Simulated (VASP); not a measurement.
# YB6 (Pm-3m) in VASP: notebook

Aim: see how the results for YB6 move with the level of theory and the settings. Levels: LDA, PBEsol, BLYP+D3(BJ). Tasks: relaxation of cell and atoms.

All numbers are computed with VASP 6.6.1; they aren't measurements. Logs are shortened: lines on timing, memory, paths and dates and some standing lists are left out, and cuts for length are marked.

## Step 1: The cell of the first run

It takes space group Pm-3m (No. 221, cubic). Conventional cell: a = 4.113 Å, b = 4.113 Å, c = 4.113 Å, α = 90.00°, β = 90.00°, γ = 90.00°. Within 4.2 Å of Y (site symmetry m-3m) lie 24 B at 3.03 Å and 6 Y at 4.11 Å. B (site symmetry 4mm) has 5 B at 1.70 Å within 2.3 Å.

## Step 2: Relaxation of cell and atoms, LDA

Input file INCAR:

```
SYSTEM = YB6
ALGO = Normal
EDIFF = 1E-6
EDIFFG = -0.01
ENCUT = 600
GGA = CA
IBRION = 2
ISIF = 3
ISMEAR = -1
LASPH = .True.
LCHARG = .False.
LREAL = .False.
LWAVE = .False.
NELM = 100
NSW = 80
PREC = Accurate
SIGMA = 0.15
```

Input file KPOINTS:

```
k-points
0
Gamma
  6 6 6
  0 0 0
```

Input file POSCAR:

```
YB6
1.0
    4.1130000000      0.0000000000      0.0000000000
    0.0000000000      4.1130000000      0.0000000000
    0.0000000000      0.0000000000      4.1130000000
Y B
1 6
Direct
    0.0000000000      0.0000000000      0.0000000000
    0.2070000000      0.5000000000      0.5000000000
    0.5000000000      0.2070000000      0.5000000000
    0.7930000000      0.5000000000      0.5000000000
    0.5000000000      0.7930000000      0.5000000000
    0.5000000000      0.5000000000      0.2070000000
    0.5000000000      0.5000000000      0.7930000000
```

Potentials or basis: VASP PAW LDA potentials, release 64 (Y_sv, B).

Started as:

```bash
$ cat potpaw_LDA.64/Y_sv/POTCAR potpaw_LDA.64/B/POTCAR > POTCAR
$ mpirun -np 1 vasp_std > vasp.out
```

OUTCAR:

```text
SYSTEM = YB6
   EDIFF = 1E-6
   EDIFFG = -0.01
   ENCUT = 600
   GGA = CA
   IBRION = 2
   ISIF = 3
   ISMEAR = -1
   LASPH = .True.
   LREAL = .False.
   NELM = 100
   NSW = 80
   PREC = Accurate

 ion  position               nearest neighbor table
   1  0.000  0.000  0.000-   2 3.03   3 3.03   4 3.03   5 3.03   6 3.03   7 3.03   2 3.03   3 3.03
                             4 3.03   5 3.03   2 3.03   4 3.03   6 3.03   7 3.03   2 3.03   4 3.03
   2  0.207  0.500  0.500-   4 1.70   3 1.70   5 1.70   6 1.70   7 1.70   1 3.03   1 3.03   1 3.03
                             1 3.03
   3  0.500  0.207  0.500-   5 1.70   4 1.70   2 1.70   6 1.70   7 1.70   1 3.03   1 3.03   1 3.03
                             1 3.03
   4  0.793  0.500  0.500-   2 1.70   3 1.70   5 1.70   6 1.70   7 1.70   1 3.03   1 3.03   1 3.03
                             1 3.03
   5  0.500  0.793  0.500-   3 1.70   2 1.70   4 1.70   6 1.70   7 1.70   1 3.03   1 3.03   1 3.03
                             1 3.03
   6  0.500  0.500  0.207-   7 1.70   3 1.70   4 1.70   5 1.70   2 1.70   1 3.03   1 3.03   1 3.03
                             1 3.03
   7  0.500  0.500  0.793-   6 1.70   3 1.70   4 1.70   5 1.70   2 1.70   1 3.03   1 3.03   1 3.03
                             1 3.03

  LATTYP: Found a simple cubic cell.
 ALAT       =     4.1130000000

  Lattice vectors:

 A1 = (   4.1130000000,   0.0000000000,   0.0000000000)
 A2 = (   0.0000000000,   4.1130000000,   0.0000000000)
 A3 = (   0.0000000000,   0.0000000000,   4.1130000000)

Analysis of symmetry for initial positions (statically):
=====================================================================
 Subroutine PRICEL returns:
 Original cell was already a primitive cell.

 Routine SETGRP: Setting up the symmetry group for a
 simple cubic supercell.

 Subroutine GETGRP returns: Found 48 space group operations
 (whereof 48 operations were pure point group operations)
 out of a pool of 48 trial point group operations.

The static configuration has the point symmetry O_h .

Analysis of symmetry for dynamics (positions and initial velocities):
=====================================================================
 Subroutine PRICEL returns:
 Original cell was already a primitive cell.

 Routine SETGRP: Setting up the symmetry group for a
 simple cubic supercell.

 Subroutine GETGRP returns: Found 48 space group operations
 (whereof 48 operations were pure point group operations)
 out of a pool of 48 trial point group operations.

The dynamic configuration has the point symmetry O_h .

 Subroutine INISYM returns: Found 48 space group operations
 (whereof 48 operations are pure point group operations),
 and found     1 'primitive' translations

----------------------------------------------------------------------------------------

                                     Primitive cell

  volume of cell :      69.5787

  direct lattice vectors                    reciprocal lattice vectors
     4.113000000  0.000000000  0.000000000     0.243131534  0.000000000  0.000000000
     0.000000000  4.113000000  0.000000000     0.000000000  0.243131534  0.000000000
     0.000000000  0.000000000  4.113000000     0.000000000  0.000000000  0.243131534

  length of vectors
     4.113000000  4.113000000  4.113000000     0.243131534  0.243131534  0.243131534

  position of ions in fractional coordinates (direct lattice)
     0.000000000  0.000000000  0.000000000
     0.207000000  0.500000000  0.500000000
     0.500000000  0.207000000  0.500000000
     0.793000000  0.500000000  0.500000000
     0.500000000  0.793000000  0.500000000
     0.500000000  0.500000000  0.207000000
     0.500000000  0.500000000  0.793000000

  ion indices of the primitive-cell ions
   primitive index   ion index
                 1           1
                 2           2
                 3           3
                 4           4
                 5           5
                 6           6
                 7           7

----------------------------------------------------------------------------------------

 KPOINTS: k-points

Automatic generation of k-mesh.
 Grid dimensions read from file:
 generate k-points for:    6    6    6

 Generating k-lattice:

  Cartesian coordinates                     Fractional coordinates (reciprocal lattice)
     0.040521922  0.000000000  0.000000000     0.166666667  0.000000000  0.000000000
     0.000000000  0.040521922  0.000000000     0.000000000  0.166666667  0.000000000
     0.000000000  0.000000000  0.040521922     0.000000000  0.000000000  0.166666667

  Length of vectors
     0.040521922  0.040521922  0.040521922

  Shift w.r.t. Gamma in fractional coordinates (k-lattice)
     0.000000000  0.000000000  0.000000000

 Subroutine IBZKPT returns following result:
 ===========================================

 Found     20 irreducible k-points:

 Following reciprocal coordinates:
            Coordinates               Weight
  0.000000  0.000000  0.000000      1.000000
  0.166667  0.000000  0.000000      6.000000
  0.333333  0.000000  0.000000      6.000000
  0.500000  0.000000  0.000000      3.000000
  0.166667  0.166667  0.000000     12.000000
  0.333333  0.166667  0.000000     24.000000
[... 12 lines left out ...]
  0.500000  0.500000  0.333333      6.000000
  0.500000  0.500000  0.500000      1.000000
   k-points           NKPTS =     20   k-points in BZ     NKDIM =     20   number of bands    NBANDS=     18
   number of dos      NEDOS =    301   number of ions     NIONS =      7
   total plane-waves  NPLWV =  46656
   dimension x,y,z NGX =    36 NGY =   36 NGZ =   36
   dimension x,y,z NGXF=    72 NGYF=   72 NGZF=   72
   ions per type =               1   6
   NGX,Y,Z   is equivalent  to a cutoff of  14.55, 14.55, 14.55 a.u.
   NGXF,Y,Z  is equivalent  to a cutoff of  29.10, 29.10, 29.10 a.u.
 SYSTEM =  YB6
   PREC   = accura    normal or accurate (medium, high low for compatibility)
   ISTART =      0    job   : 0-new  1-cont  2-samecut
   ICHARG =      2    charge: 1-file 2-atom 10-const
   ISPIN  =      1    spin polarized calculation?
   LNONCOLLINEAR =      F non collinear calculations
   LSORBIT =      F    spin-orbit coupling
   LASPH  =      T    aspherical Exc in radial PAW
   ENCUT  =  600.0 eV  44.10 Ry    6.64 a.u.   8.21  8.21  8.21*2*pi/ulx,y,z
   NELM   =    100;   NELMIN=  2; NELMDL= -5     # of ELM steps
   EDIFF  = 0.1E-05   stopping-criterion for ELM
   LREAL  =      F    real-space projection
   EDIFFG = -.1E-01   stopping-criterion for IOM
   NSW    =     80    number of steps for IOM
   IBRION =      2    ionic relax: 0-MD 1-quasi-New 2-CG
   NFREE  =      1    steps in history (QN), initial steepest desc. (CG)
   ISIF   =      3    stress and relaxation
   ISYM   =      2    0-nonsym 1-usesym 2-fastsym
   POTIM  = 0.5000    time-step for ionic-motion
   TEBEG  =    0.0;   TEEND  =   0.0 temperature during run
   PSTRESS=    0.0 pullay stress
   NELECT =      29.0000    total number of electrons
   NUPDOWN=      -1.0000    fix difference up-down
   EMIN   =  10.00;   EMAX   =-10.00  energy-range for DOS
   EFERMI =   0.00;   METHOD = LEGACY
   ISMEAR =    -1;   SIGMA  =   0.15  broadening in eV -4-tet -1-fermi 0-gaus
   EFERMI_NEDOS =   21; number of points for ismear=-14 and -15
   IALGO  =     38    algorithm
   IMIX   =      4    mixing-type and parameters
     AMIX     =   0.40;   BMIX     =  1.00
     AMIX_MAG =   1.60;   BMIX_MAG =  1.00
  volume/ion in A,a.u.               =       9.94        67.08
  Fermi-wavevector in a.u.,A,eV,Ry     =   1.222875  2.310899 20.346474  1.495424
  Thomas-Fermi vector in A             =   2.358006
   LORBIT       =      0    0 simple, 1 ext, 2 COOP (PROOUT), +10 PAW based schemes
   GGA     = CA    functional components
   LHFCALC =     F    Hartree Fock is set to
   AEXX    =    0.0000 exact exchange contribution
   IVDW    =     0    specifies the selected vdW correction
   LEPSILON=     F    determine dielectric tensor
   LRPA    =     F    only Hartree local field effects (RPA)
 conjugate gradient relaxation of ions
 non-spin polarized calculation
  energy-cutoff  :      600.00
  volume of cell :       69.58
 maximum number of plane-waves:      2360
 NGX is ok and might be reduce to    36
   NGX = 17   NGY = 17   NGZ = 17

--------------------------------------- Ionic step        1  -------------------------------------------

 number of electron      29.0000000 magnetization

 Free energy of the ion-electron system (eV)
  ---------------------------------------------------
  ext. energy  EPLUGINS =         0.00000000
  ---------------------------------------------------
  free energy    TOTEN  =       -54.37693736 eV

  energy without entropy =      -54.31240730  energy(sigma->0) =      -54.34467233

------------------------ aborting loop because EDIFF is reached ----------------------------------------

  FORCE on cell =-STRESS in cart. coord.  units (eV):
  Direction    XX          YY          ZZ          XY          YZ          ZX
  --------------------------------------------------------------------------------------
  -------------------------------------------------------------------------------------
  Total       -2.6914595     -2.6914595     -2.6914595      0.0000000      0.0000000     -0.0000000
  in kB      -61.9758220    -61.9758220    -61.9758220      0.0000000      0.0000000     -0.0000000
  external PRESSURE =     -61.9758220 kB  Pullay stress =       0.0000000 kB
[... 231 lines left out ...]
  energy  without entropy=      -54.5929708869  energy(sigma->0) =      -54.62459691

--------------------------------------- Ionic step        7  -------------------------------------------

 number of electron      29.0000000 magnetization

 Free energy of the ion-electron system (eV)
  ---------------------------------------------------
  ext. energy  EPLUGINS =         0.00000000
  ---------------------------------------------------
  free energy    TOTEN  =       -54.65643399 eV

  energy without entropy =      -54.59314821  energy(sigma->0) =      -54.62479110

 E-fermi :   6.8230     XC(G=0): -11.5080

 val. band max:        6.8111245380   @ k =   0.1667   0.1667   0.0000
 cond. band min:       6.9544560139   @ k =   0.1667   0.1667   0.0000
 fundamental gap:      0.1433314759
 Fermi energy:         6.8229728297

 k-point     1 :       0.0000    0.0000    0.0000
  band No.  band energies     occupation
      1     -37.0021      2.00000
      2     -17.0707      2.00000
      3     -17.0707      2.00000
      4     -17.0707      2.00000
      5      -9.3638      2.00000
      6      -1.9506      2.00000
[... 10 lines left out ...]
     17       7.9247      0.00129
     18       7.9247      0.00129
[... 431 lines left out ...]
  FREE ENERGIE OF THE ION-ELECTRON SYSTEM (eV)
  ---------------------------------------------------
  free  energy   TOTEN  =       -54.6564339860 eV

  energy  without entropy=      -54.5931482083  energy(sigma->0) =      -54.62479110

 reached required accuracy - stopping structural energy minimisation
```

It took 84 s on 1 thread of Intel Xeon Platinum 8488C (Sapphire Rapids), shared host; peak memory 0.2 GiB.

Results:

```yaml
Free_energy: -54.6564 eV
Relaxed_volume: 9.44 Å³/atom
Relaxed_cell: a = 4.043 Å, b = 4.043 Å, c = 4.043 Å, α = 90.00°, β = 90.00°, γ = 90.00°
Space_group_after_relaxing_to_0.1_Å: Pm-3m (No. 221)
Energy_gained_by_relaxing: 39.9 meV/atom
Ionic_steps: 7
Pressure_after_relaxing: 0.0 GPa
Band_gap_on_the_k_mesh: zero (an odd number of electrons rules out a gap without spin polarisation)
```

The path:
| step | energy change (eV) | largest force (eV/Å) | pressure (GPa) | volume (Å³) |
| --- | --- | --- | --- | --- |
| 1 | 0.0000 | 1.9852 | -6.20 | 69.58 |
| 2 | 0.6393 | 5.1541 | 1.64 | 65.78 |
| 3 | -0.2417 | 0.2092 | -5.57 | 68.15 |
| 4 | -0.2686 | 0.0601 | 3.24 | 64.98 |
| 5 | -0.2794 | 0.0378 | 0.01 | 66.06 |
| 6 | -0.2793 | 0.0733 | -0.03 | 66.11 |
| 7 | -0.2795 | 0.0003 | 0.00 | 66.08 |

Final structure:
```
Y B
1.0
     4.04283    0.00000    0.00000
     0.00000    4.04283    0.00000
     0.00000    0.00000    4.04283
Y B
1 6
Direct
  0.00000 0.00000 0.00000
  0.19896 0.50000 0.50000
  0.50000 0.19896 0.50000
  0.80104 0.50000 0.50000
  0.50000 0.80104 0.50000
  0.50000 0.50000 0.19896
  0.50000 0.50000 0.80104
```

Levels at points of the mesh, in eV from the Fermi level:
| k point | band 12 | band 13 | band 14 | band 15 | band 16 | band 17 |
| --- | --- | --- | --- | --- | --- | --- |
| (0.00, 0.00, 0.00) | -2.06 | -2.06 | -2.06 | 1.03 | 1.03 | 1.10 |
| (0.50, 0.00, 0.00) | -3.99 | -3.44 | -2.73 | -1.38 | 1.23 | 1.23 |
| (0.50, 0.50, 0.00) | -4.74 | -3.06 | -3.06 | 1.60 | 1.60 | 1.89 |
| (0.50, 0.50, 0.50) | -2.61 | -2.61 | -2.61 | 2.71 | 2.90 | 2.90 |

## Step 3: Relaxation of cell and atoms, PBEsol

Input file INCAR:

```
ALGO = Normal
EDIFF = 1E-7
EDIFFG = -0.01
ENCUT = 600
GGA = PS
IBRION = 2
ISIF = 3
ISMEAR = -1
LASPH = T
LCHARG = F
LREAL = F
LWAVE = F
NELM = 60
NSW = 80
PREC = Accurate
SIGMA = 0.15
```

Input file KPOINTS:

```
k-points
0
Gamma
  6 6 6
```

POSCAR is that of step 2.

Potentials or basis: VASP PAW PBE potentials, release 64 (Y_sv, B).

Started as:

```bash
$ cat potpaw_PBE.64/Y_sv/POTCAR potpaw_PBE.64/B/POTCAR > POTCAR
$ mpirun -np 1 vasp_std > vasp.out
```

It took 2.1 min on 1 thread of Intel Xeon Platinum 8488C (Sapphire Rapids), shared host; peak memory 0.23 GiB.

It converged, with:

```yaml
Free_energy: -51.8869 eV
Relaxed_volume: 9.69 Å³/atom
Relaxed_cell: a = 4.078 Å, b = 4.078 Å, c = 4.078 Å, α = 90.00°, β = 90.00°, γ = 90.00°
Space_group_after_relaxing_to_0.1_Å: Pm-3m (No. 221)
Energy_gained_by_relaxing: 34.8 meV/atom
Ionic_steps: 9
Pressure_after_relaxing: -0.1 GPa
Band_gap_on_the_k_mesh: zero (an odd number of electrons rules out a gap without spin polarisation)
```

The path:
| step | energy change (eV) | largest force (eV/Å) | pressure (GPa) | volume (Å³) |
| --- | --- | --- | --- | --- |
| 1 | 0.0000 | 2.2293 | -1.63 | 69.58 |
| 2 | 1.0145 | 5.9051 | -0.16 | 68.56 |
| 3 | -0.2268 | 0.0561 | -3.66 | 69.26 |
| 4 | -0.2267 | 0.0083 | -3.64 | 69.26 |
| 5 | -0.2417 | 0.0331 | 1.26 | 67.32 |
| 6 | -0.2436 | 0.0256 | -0.02 | 67.80 |
| 7 | -0.2436 | 0.0252 | -0.10 | 67.83 |
| 8 | -0.2435 | 0.0520 | -0.03 | 67.82 |
| 9 | -0.2436 | 0.0002 | -0.07 | 67.83 |

Final structure:
```
Y B
1.0
     4.07820    0.00000    0.00000
     0.00000    4.07820    0.00000
     0.00000    0.00000    4.07820
Y B
1 6
Direct
  0.00000 0.00000 0.00000
  0.19874 0.50000 0.50000
  0.50000 0.19874 0.50000
  0.80126 0.50000 0.50000
  0.50000 0.80126 0.50000
  0.50000 0.50000 0.19874
  0.50000 0.50000 0.80126
```

Levels at points of the mesh, in eV from the Fermi level:
| k point | band 12 | band 13 | band 14 | band 15 | band 16 | band 17 |
| --- | --- | --- | --- | --- | --- | --- |
| (0.00, 0.00, 0.00) | -2.00 | -2.00 | -2.00 | 1.00 | 1.00 | 1.08 |
| (0.50, 0.00, 0.00) | -3.94 | -3.38 | -2.67 | -1.33 | 1.19 | 1.19 |
| (0.50, 0.50, 0.00) | -4.65 | -3.01 | -3.01 | 1.52 | 1.52 | 1.87 |
| (0.50, 0.50, 0.50) | -2.55 | -2.55 | -2.55 | 2.59 | 2.86 | 2.86 |

Caveat: the PAW data sets were made with another functional, which shifts forces and pressure a little.

[end of part 1 of 2]

The gap in the log of VASP goes by the Fermi energy; the results here count the filled bands.